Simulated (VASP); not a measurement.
# NiS (P6_3/mmc) in VASP: single point with PBEsol

Aim: the single point of NiS with PBEsol.

Everything below comes from runs of VASP 6.6.1. Logs are shortened: lines on timing, memory, paths and dates and some standing lists are left out, and cuts for length are marked.

## Step 1: The cell of the first run

Symmetry: P6_3/mmc, No. 194, hexagonal system. Conventional cell: a = 3.425 Å, b = 3.425 Å, c = 5.340 Å, α = 90.00°, β = 90.00°, γ = 120.00°. Within 3.2 Å of Ni (site symmetry -3m) lie 6 S at 2.39 Å and 2 Ni at 2.67 Å. Within 3.5 Å of S (site symmetry -6m2) lie 6 Ni at 2.39 Å and 12 S at 3.32 to 3.43 Å.

## Step 2: Single point, PBEsol, collinear spin, antiferromagnetic start

File INCAR:

```
PREC = Accurate
ENCUT = 600
EDIFF = 1E-6
ISMEAR = 0
SIGMA = 0.05
LREAL = F
LASPH = T
NELM = 200
ALGO = Normal
ISIF = 2
LWAVE = F
LCHARG = F
ISPIN = 2
MAGMOM = 2 -2 0 0
LORBIT = 11
LMAXMIX = 4
GGA = PS
NBANDS = 28
GGA_COMPAT = F
```

File KPOINTS:

```
regular mesh
0
Gamma
  8 8 4
```

File POSCAR:

```
NiS
1.0
    3.4250012100      0.0000000000      0.0000000000
   -1.7125006100      2.9661380600      0.0000000000
    0.0000000000      0.0000000000      5.3399998700
Ni S
2 2
Direct
    0.0000000000      0.0000000000      0.0000000000
    0.0000000000      0.0000000000      0.5000000000
    0.3333333333      0.6666666667      0.2500000000
    0.6666666667      0.3333333333      0.7500000000
```

Potentials or basis: VASP PAW PBE potentials, release 64 (Ni, S).

The run is started by

```console
cat potpaw_PBE.64/Ni/POTCAR potpaw_PBE.64/S/POTCAR > POTCAR
mpirun -np 1 vasp_std > vasp.out
```

OUTCAR:

```text
PREC = Accurate
   ENCUT = 600
   EDIFF = 1E-6
   ISMEAR = 0
   LREAL = F
   LASPH = T
   NELM = 200
   ISIF = 2
   ISPIN = 2
   LORBIT = 11
   GGA = PS

 ion  position               nearest neighbor table
   1  0.000  0.000  0.000-   4 2.39   3 2.39   4 2.39   3 2.39   4 2.39   3 2.39   2 2.67   2 2.67

   2  0.000  0.000  0.500-   4 2.39   3 2.39   4 2.39   3 2.39   4 2.39   3 2.39   1 2.67   1 2.67

   3  0.333  0.667  0.250-   1 2.39   2 2.39   1 2.39   2 2.39   1 2.39   2 2.39
   4  0.667  0.333  0.750-   1 2.39   2 2.39   1 2.39   2 2.39   1 2.39   2 2.39

  LATTYP: Found a hexagonal cell.
 ALAT       =     3.4250012100
 C/A-ratio  =     1.5591234988

  Lattice vectors:

 A1 = (   3.4250012100,   0.0000000000,   0.0000000000)
 A2 = (  -1.7125006100,   2.9661380600,   0.0000000000)
 A3 = (   0.0000000000,   0.0000000000,   5.3399998700)

Analysis of symmetry for initial positions (statically):
=====================================================================
 Subroutine PRICEL returns:
 Original cell was already a primitive cell.

 Routine SETGRP: Setting up the symmetry group for a
 hexagonal supercell.

 Subroutine GETGRP returns: Found 24 space group operations
 (whereof 12 operations were pure point group operations)
 out of a pool of 24 trial point group operations.

The static configuration has the point symmetry D_3d.
 The point group associated with its full space group is D_6h.

Analysis of symmetry for dynamics (positions and initial velocities):
=====================================================================
 Subroutine PRICEL returns:
 Original cell was already a primitive cell.

 Routine SETGRP: Setting up the symmetry group for a
 hexagonal supercell.

 Subroutine GETGRP returns: Found 24 space group operations
 (whereof 12 operations were pure point group operations)
 out of a pool of 24 trial point group operations.

The dynamic configuration has the point symmetry D_3d.
 The point group associated with its full space group is D_6h.

Analysis of structural, dynamic, and magnetic symmetry:
=====================================================================
 Subroutine PRICEL returns:
 Original cell was already a primitive cell.

 Routine SETGRP: Setting up the symmetry group for a
 hexagonal supercell.

 Subroutine GETGRP returns: Found 24 space group operations
 (whereof 12 operations were pure point group operations)
 out of a pool of 24 trial point group operations.

The overall configuration has the point symmetry D_3d.
 The point group associated with its full space group is D_6h.

 Subroutine INISYM returns: Found 24 space group operations
 (whereof 12 operations are pure point group operations),
 and found     1 'primitive' translations

----------------------------------------------------------------------------------------

                                     Primitive cell

  volume of cell :      54.2492

  direct lattice vectors                    reciprocal lattice vectors
     3.425001210  0.000000000  0.000000000     0.291970700  0.168569362  0.000000000
    -1.712500610  2.966138060  0.000000000     0.000000000  0.337138724  0.000000000
     0.000000000  0.000000000  5.339999870     0.000000000  0.000000000  0.187265922

  length of vectors
     3.425001210  3.425001216  5.339999870     0.337138724  0.337138724  0.187265922

  position of ions in fractional coordinates (direct lattice)
     0.000000000  0.000000000  0.000000000
     0.000000000  0.000000000  0.500000000
     0.333333333  0.666666667  0.250000000
     0.666666667  0.333333333  0.750000000

  ion indices of the primitive-cell ions
   primitive index   ion index
                 1           1
                 2           2
                 3           3
                 4           4

----------------------------------------------------------------------------------------

 KPOINTS: regular mesh

Automatic generation of k-mesh.
 Grid dimensions read from file:
 generate k-points for:    8    8    4

 Generating k-lattice:

  Cartesian coordinates                     Fractional coordinates (reciprocal lattice)
     0.036496337  0.021071170  0.000000000     0.125000000  0.000000000  0.000000000
     0.000000000  0.042142340  0.000000000     0.000000000  0.125000000  0.000000000
     0.000000000  0.000000000  0.046816481     0.000000000  0.000000000  0.250000000

  Length of vectors
     0.042142341  0.042142340  0.046816481

  Shift w.r.t. Gamma in fractional coordinates (k-lattice)
     0.000000000  0.000000000  0.000000000

 Subroutine IBZKPT returns following result:
 ===========================================

 Found     30 irreducible k-points:

 Following reciprocal coordinates:
            Coordinates               Weight
  0.000000  0.000000  0.000000      1.000000
  0.125000  0.000000  0.000000      6.000000
  0.250000  0.000000  0.000000      6.000000
  0.375000  0.000000  0.000000      6.000000
  0.500000  0.000000  0.000000      3.000000
  0.125000  0.125000  0.000000      6.000000
[... 16 lines left out ...]
  0.250000  0.000000  0.500000      6.000000
  0.375000  0.000000  0.500000      6.000000
 [... further k-points ...]
   k-points           NKPTS =     30   k-points in BZ     NKDIM =     30   number of bands    NBANDS=     28
   number of dos      NEDOS =    301   number of ions     NIONS =      4
   total plane-waves  NPLWV =  37632
   dimension x,y,z NGX =    28 NGY =   28 NGZ =   48
   dimension x,y,z NGXF=    56 NGYF=   56 NGZF=   96
   ions per type =               2   2
   NGX,Y,Z   is equivalent  to a cutoff of  13.59, 13.59, 14.94 a.u.
   NGXF,Y,Z  is equivalent  to a cutoff of  27.18, 27.18, 29.89 a.u.
 SYSTEM =  unknown system
   PREC   = accura    normal or accurate (medium, high low for compatibility)
   ISTART =      0    job   : 0-new  1-cont  2-samecut
   ICHARG =      2    charge: 1-file 2-atom 10-const
   ISPIN  =      2    spin polarized calculation?
   LNONCOLLINEAR =      F non collinear calculations
   LSORBIT =      F    spin-orbit coupling
   LASPH  =      T    aspherical Exc in radial PAW
   ENCUT  =  600.0 eV  44.10 Ry    6.64 a.u.   6.84  6.84 10.67*2*pi/ulx,y,z
   NELM   =    200;   NELMIN=  2; NELMDL= -5     # of ELM steps
   EDIFF  = 0.1E-05   stopping-criterion for ELM
   LREAL  =      F    real-space projection
   EDIFFG = 0.1E-04   stopping-criterion for IOM
   NSW    =      0    number of steps for IOM
   IBRION =     -1    ionic relax: 0-MD 1-quasi-New 2-CG
   NFREE  =      0    steps in history (QN), initial steepest desc. (CG)
   ISIF   =      2    stress and relaxation
   ISYM   =      2    0-nonsym 1-usesym 2-fastsym
   POTIM  = 0.5000    time-step for ionic-motion
   TEBEG  =    0.0;   TEEND  =   0.0 temperature during run
   PSTRESS=    0.0 pullay stress
   NELECT =      32.0000    total number of electrons
   NUPDOWN=      -1.0000    fix difference up-down
   EMIN   =  10.00;   EMAX   =-10.00  energy-range for DOS
   EFERMI =   0.00;   METHOD = LEGACY
   ISMEAR =     0;   SIGMA  =   0.05  broadening in eV -4-tet -1-fermi 0-gaus
   EFERMI_NEDOS =   21; number of points for ismear=-14 and -15
   IALGO  =     38    algorithm
   IMIX   =      4    mixing-type and parameters
     AMIX     =   0.40;   BMIX     =  1.00
     AMIX_MAG =   1.60;   BMIX_MAG =  1.00
  volume/ion in A,a.u.               =      13.56        91.52
  Fermi-wavevector in a.u.,A,eV,Ry     =   1.372968  2.594533 25.647537  1.885041
  Thomas-Fermi vector in A             =   2.498527
   LORBIT       =     11    0 simple, 1 ext, 2 COOP (PROOUT), +10 PAW based schemes
   GGA     = PS    functional components
   LHFCALC =     F    Hartree Fock is set to
   AEXX    =    0.0000 exact exchange contribution
   IVDW    =     0    specifies the selected vdW correction
   LEPSILON=     F    determine dielectric tensor
   LRPA    =     F    only Hartree local field effects (RPA)
 spin polarized calculation
 Gauss-broadening in eV      SIGMA  =   0.05
  energy-cutoff  :      600.00
  volume of cell :       54.25
 maximum number of plane-waves:      1834
 NGX is ok and might be reduce to    28
   NGX = 13   NGY = 13   NGZ = 21

 number of electron      31.9999997 magnetization      -0.0000000

 number of electron      31.9999997 magnetization       0.0000000

 Free energy of the ion-electron system (eV)
  ---------------------------------------------------
  ext. energy  EPLUGINS =         0.00000000
  ---------------------------------------------------
  free energy    TOTEN  =       -22.44174576 eV

  energy without entropy =      -22.43836428  energy(sigma->0) =      -22.44005502

 E-fermi :   8.4662     XC(G=0): -11.9295

 val. band max:        8.4571888768   @ k =   0.3750   0.2500   0.0000
 cond. band min:       8.4928091891   @ k =   0.1250   0.0000   0.5000
 fundamental gap:      0.0356203123
 Fermi energy:         8.4662219900

 spin component 1

 k-point     1 :       0.0000    0.0000    0.0000
  band No.  band energies     occupation
      1      -7.2818      1.00000
      2      -5.0000      1.00000
      3       0.6935      1.00000
      4       3.7237      1.00000
      5       3.7237      1.00000
      6       5.3295      1.00000
[... 733 lines left out ...]
     27      21.0705      0.00000
     28      21.0705      0.00000

 [... further k-points ...]

 spin component 2

 k-point     1 :       0.0000    0.0000    0.0000
  band No.  band energies     occupation
      1      -7.2818      1.00000
      2      -5.0000      1.00000
      3       0.6935      1.00000
      4       3.7237      1.00000
      5       3.7237      1.00000
      6       5.3295      1.00000
[... 733 lines left out ...]
     27      21.0705      0.00000
     28      21.0705      0.00000

 [... further k-points ...]

------------------------ aborting loop because EDIFF is reached ----------------------------------------

  FORCE on cell =-STRESS in cart. coord.  units (eV):
  Direction    XX          YY          ZZ          XY          YZ          ZX
  --------------------------------------------------------------------------------------
  -------------------------------------------------------------------------------------
  Total       -2.3377620     -2.3377620     -3.8929542      0.0000000      0.0000000      0.0000000
  in kB      -69.0426631    -69.0426633   -114.9731785      0.0000001      0.0000000      0.0000000
  external PRESSURE =     -84.3528350 kB  Pullay stress =       0.0000000 kB

 VOLUME and BASIS-vectors are now :
 -----------------------------------------------------------------------------
  energy-cutoff  :      600.00
  volume of cell :       54.25
      direct lattice vectors                 reciprocal lattice vectors
     3.425001210  0.000000000  0.000000000     0.291970700  0.168569362  0.000000000
    -1.712500610  2.966138060  0.000000000     0.000000000  0.337138724  0.000000000
     0.000000000  0.000000000  5.339999870     0.000000000  0.000000000  0.187265922

 POSITION                                       TOTAL-FORCE (eV/Angst)
 -----------------------------------------------------------------------------------
      0.00000      0.00000      0.00000         0.000000      0.000000     -0.000000
      0.00000      0.00000      2.67000         0.000000      0.000000     -0.000000
     -0.00000      1.97743      1.33500        -0.000000     -0.000000      0.000000
      1.71250      0.98871      4.00500         0.000000      0.000000     -0.000000
 -----------------------------------------------------------------------------------
    total drift:                               -0.000000     -0.000000      0.000000

  FREE ENERGIE OF THE ION-ELECTRON SYSTEM (eV)
  ---------------------------------------------------
  free  energy   TOTEN  =       -22.4417457557 eV

  energy  without entropy=      -22.4383642780  energy(sigma->0) =      -22.44005502

 total charge

# of ion       s       p       d       tot
------------------------------------------
    1        0.385   0.451   8.414   9.250
    2        0.385   0.451   8.414   9.250
    3        1.349   2.258   0.000   3.607
    4        1.349   2.258   0.000   3.607
--------------------------------------------------
tot          3.467   5.417  16.828  25.713

 magnetization (x)

# of ion       s       p       d       tot
------------------------------------------
    1       -0.000  -0.000   0.001   0.001
    2        0.000   0.000  -0.001  -0.001
    3        0.000   0.000   0.000   0.000
    4        0.000   0.000   0.000   0.000
--------------------------------------------------
tot          0.000   0.000   0.000   0.000
```

It took 2 min on 1 thread of Intel Xeon 8481C, shared host; peak memory 0.26 GiB.

What came out:

- Free energy: -22.4417 eV
- Pressure: -8.4 GPa
- Band gap on the k mesh: zero (filled and empty bands overlap)
- Net moment: 0.00 μB per cell
- Valence electrons inside the program's atomic spheres: Ni 9.25; S 3.61

Caveat: the cell stands under tension; the moments typed at the start vanished in this run; the PAW data sets were made with another functional, which shifts forces and pressure a little.

The gap in the log of VASP goes by the Fermi energy; the results here count the filled bands.